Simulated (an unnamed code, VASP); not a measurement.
# Te2Mo in two plane-wave programs, part 3 of 3

Wanted: the spread between two codes on one cell, functional and k mesh.

VASP 6.6.1 and the unnamed code.

So far: Starting point; the unnamed code: zone-centre phonons, PBEsol; VASP: zone-centre phonons, PBEsol; Comparison.

### Step 5. VASP: relaxation of cell and atoms, r2SCAN

Level of this step: r2SCAN, no spin polarisation; plane waves and PAW (Te, Mo_sv) (VASP).

The relaxed volume is the usual yardstick between codes: its relative difference is about their pressure difference at one cell divided by the bulk modulus. The cell compared in this pair holds 161.01 Å³, against 148.00 Å³ for the pair before.

INCAR reads:

```
SYSTEM = Te2Mo
PREC = Accurate
ENCUT = 450
EDIFF = 1E-07
NELM = 100
ISMEAR = 0
SIGMA = 0.03
LREAL = .FALSE.
ALGO = Normal
METAGGA = R2SCAN
LASPH = .TRUE.
NBANDS = 32
LORBIT = 11
LWAVE = .FALSE.
LCHARG = .FALSE.
KPAR = 8
IBRION = 2
NSW = 50
ISIF = 3
EDIFFG = -0.002
```

POSCAR reads:

```
Te2Mo
1.0
    3.5628510211      0.0000000000      0.0000000000
   -1.7814255106      3.0855194942      0.0000000000
    0.0000000000      0.0000000000     14.6467078134
Te Mo
4 2
Direct
    0.6666666667      0.3333333333      0.3722915354
    0.3333333333      0.6666666667      0.8722915354
    0.6666666667      0.3333333333      0.1277084646
    0.3333333333      0.6666666667      0.6277084646
    0.6666666667      0.3333333333      0.7500000000
    0.3333333333      0.6666666667      0.2500000000
```

KPOINTS reads:

```
Automatic mesh
0
Gamma
8 8 2
0 0 0
```

Potentials, in the order of the species: Te and Mo_sv (PBE family, release 64).

The run is started by

```
mpirun -np 8 vasp_std
```

Numbers of over 12 decimals in the logs are rounded to 6 here.

Output:

```text
[banner, memory and clock lines left out]
running    8 mpi-ranks, on    1 nodes
[...]
[... a notice as in an earlier step ...]

 [... a notice as in an earlier step ...]

 LDA part: xc-table for (None), standard interpolation
 POSCAR, INCAR and KPOINTS ok, starting setup
[...]
entering main loop
       N       E                     dE             d eps       ncg     rms          rms(c)
DAV:   1     0.234974669470E+03    0.23497E+03   -0.26220E+04  1560   0.133E+03
DAV:   2    -0.149943145136E+03   -0.38492E+03   -0.37513E+03  1624   0.324E+02
DAV:   3    -0.171032213113E+03   -0.21089E+02   -0.20732E+02  1600   0.643E+01
DAV:   4    -0.171547475159E+03   -0.51526E+00   -0.51304E+00  1592   0.102E+01
[...]
DAV:  15    -0.155662624846E+03    0.14048E-06   -0.27337E-06  1688   0.948E-03    0.443E-03
DAV:  16    -0.155662624959E+03   -0.11368E-06   -0.77961E-07  1424   0.414E-03    0.126E-03
DAV:  17    -0.155662624995E+03   -0.35281E-07   -0.23286E-08   912   0.955E-04
   1 F= -.15566262E+03 E0= -.15566262E+03  d E =-.155663E+03
[... from here on, the cycles between the ionic steps are left out ...]
   7 F= -.15566264E+03 E0= -.15566264E+03  d E =-.114113E-04
   8 F= -.15566264E+03 E0= -.15566264E+03  d E =-.115853E-04
   9 F= -.15566265E+03 E0= -.15566265E+03  d E =-.175810E-04
  10 F= -.15566270E+03 E0= -.15566270E+03  d E =-.616469E-04
  11 F= -.15566275E+03 E0= -.15566275E+03  d E =-.114221E-03
  12 F= -.15566272E+03 E0= -.15566272E+03  d E =-.816688E-04
  13 F= -.15566276E+03 E0= -.15566276E+03  d E =-.123667E-03
  14 F= -.15566258E+03 E0= -.15566258E+03  d E =0.184653E-03
  15 F= -.15566277E+03 E0= -.15566277E+03  d E =-.586844E-05
[...]
reached required accuracy - stopping structural energy minimisation
```

From OUTCAR (step 5):

```text
  Total       -0.0002242     -0.0002242      0.0118004      0.0000000     -0.0000000      0.0000000
  in kB       -0.0022225     -0.0022225      0.1169988      0.0000000     -0.0000000      0.0000000
  external PRESSURE =       0.0375179 kB  Pullay stress =       0.0000000 kB

 POSITION                                       TOTAL-FORCE (eV/Angst)
 -----------------------------------------------------------------------------------
      1.78163      1.02863      5.46515        -0.000000      0.000000      0.001616
     -0.00000      2.05725     12.81316         0.000000     -0.000000      0.001616
      1.78163      1.02863      1.88285        -0.000000      0.000000     -0.001616
     -0.00000      2.05725      9.23086         0.000000     -0.000000     -0.001616
      1.78163      1.02863     11.02201         0.000000      0.000000      0.000000
     -0.00000      2.05725      3.67400         0.000000     -0.000000      0.000000
 -----------------------------------------------------------------------------------
    total drift:                               -0.000000      0.000000     -0.000000

  FREE ENERGIE OF THE ION-ELECTRON SYSTEM (eV)
  ---------------------------------------------------
  free  energy   TOTEN  =      -155.6627661153 eV

  energy  without entropy=     -155.6627661153  energy(sigma->0) =     -155.66276612

 reached required accuracy - stopping structural energy minimisation

[... 1 part as in an earlier step ...]

[... 2 further parts left out ...]
[key lines of the parts left out:]
E-fermi :   7.1514
```

The gap is read on the k-mesh alone, so it is an upper bound where the band edges lie off the mesh. The run keeps the 24 symmetry operations of its start, so it cannot find a distortion of lower symmetry.

### Step 6. The unnamed code: relaxation of cell and atoms, r2SCAN

The same cell, functional, mesh and smearing now go to the unnamed code, which takes its cutoff from its data sets.

The cell comes out of the VASP series on this material, whose earlier steps may have relaxed, scaled or displaced it; both programs get it as it stands.

input.yaml reads:

```yaml
crystal:
  lattice:
    - [3.5628510211, 0.0, 0.0]
    - [-1.7814255106, 3.0855194942, 0.0]
    - [0.0, 0.0, 14.6467078134]
  atoms:
    - { symbol: Te, position: [0.6666666667, 0.3333333333, 0.3722915354] }
    - { symbol: Te, position: [0.3333333333, 0.6666666667, 0.8722915354] }
    - { symbol: Te, position: [0.6666666667, 0.3333333333, 0.1277084646] }
    - { symbol: Te, position: [0.3333333333, 0.6666666667, 0.6277084646] }
    - { symbol: Mo, position: [0.6666666667, 0.3333333333, 0.75] }
    - { symbol: Mo, position: [0.3333333333, 0.6666666667, 0.25] }
hamiltonian:
  xc: r2scan
  pseudopotentials: { kind: paw }
kpoints:
  mp_grid: { grid: [8, 8, 2] }
scf:
  occupations: { method: gaussian, width: 0.03 }
relax:
  f_tol: 0.01
  max_steps: 60
  cell: { stress_tol: 0.05 }
output:
  forces: true
  stress: true
```

The run is started by

```
dft run input.yaml --threads 4 --pin off --max-ram 9216MiB --backend cpu --events-out ev --progress --plain --runs-dir out
```

Output:

```text
[...]
Crystal: 6 atoms, lattice volume = 161.015 Å³
Basis set: ecut = 500 eV, 4133 PW (Γ), exchange–correlation on 108×108×432 points (64 copies of the dense FFT grid, shifted against one another)
Bands: 56, of which v1, the nominal top of the filled ones, is band 46 counted from 1 (45 counted from 0)
Symmetry: 24 space group operations
[...]
k-points: 20 of 128
[...]
- [3.563660, 2.887411519088918e-11, 0.0]
    - [-1.781830, 3.086220, 0.0]
    - [0.0, 0.0, 14.735713]
  atoms:
    - { symbol: Te, position: [0.666667, 0.333333, 0.371445] }
    - { symbol: Te, position: [0.333333, 0.666667, 0.871445] }
    - { symbol: Te, position: [0.666667, 0.333333, 0.128555] }
    - { symbol: Te, position: [0.333333, 0.666667, 0.628555] }
    - { symbol: Mo, position: [0.666667, 0.333333, 0.750000] }
    - { symbol: Mo, position: [0.333333, 0.666667, 0.25] }
[key lines of the parts left out:]
SCF converged after 5 iterations
Free energy (F): -37916.304673 eV
Fermi energy:    11.510338 eV
P = ⅓ Tr σ = -0.0023 GPa (-0.023 kbar)
```

Elapsed: 28 s, on 4 threads of Arm Neoverse V1, shared host; peak memory 0.94 GiB; 1.8 min of CPU time.

### Step 7. Differences

What differs besides the data sets and the points named for the pairs above, as far as they apply: VASP keeps PBE cores, the unnamed code makes them for the functional; both relaxations stop at a tolerance, which leaves soft axes loose, and VASP keeps its plane-wave basis; the cutoff is 500 eV in the unnamed code and 450 eV in VASP; the unnamed code adds a Pulay correction to the stress that steers its cell, VASP none. Total energies have different zeros and are not compared.

The two programs side by side:

```tsv
quantity	unnamed code	VASP	difference
volume (Å³)	162.07	161.59	+0.29 %
edge a after relaxation, in the typed setting (Å)	3.564	3.563	+0.01 %
edge c after relaxation, in the typed setting (Å)	14.736	14.696	+0.27 %
```

The walks stopped with 0.00 GPa left in the unnamed code and 0.00 GPa in VASP; each walk ends within a tolerance, so the volume difference is uncertain by about these residues over the bulk modulus, most in soft cells.

### Step 8. Results

```json
{
  "difference in mode 4 to 5 (zone-centre phonons, PBEsol)": "-0.27 cm⁻¹",
  "difference in volume (relaxation of cell and atoms, r2SCAN)": "0.29 %"
}
```

What this shows: The difference in volume is 0.29 % (relaxation of cell and atoms, r2SCAN), within the 1.2 % picked in this series as the mark of a large difference, as far as the stopping tolerances let one tell. How closely two codes agree says nothing of how well the functional describes the real material.

[Lines on the potential files, build, host, timing and source positions are cut from VASP's logs without a mark.]

[Logs are printed without paths, hosts, clocks, repeated set-up lines and the standing remarks that a program may print on its own settings, such as how far it seeks lower states.]

[Hosts, paths, dates, database ids (printed as entryN), source tags and the programs' standing remarks are cut or masked in the printed files.]
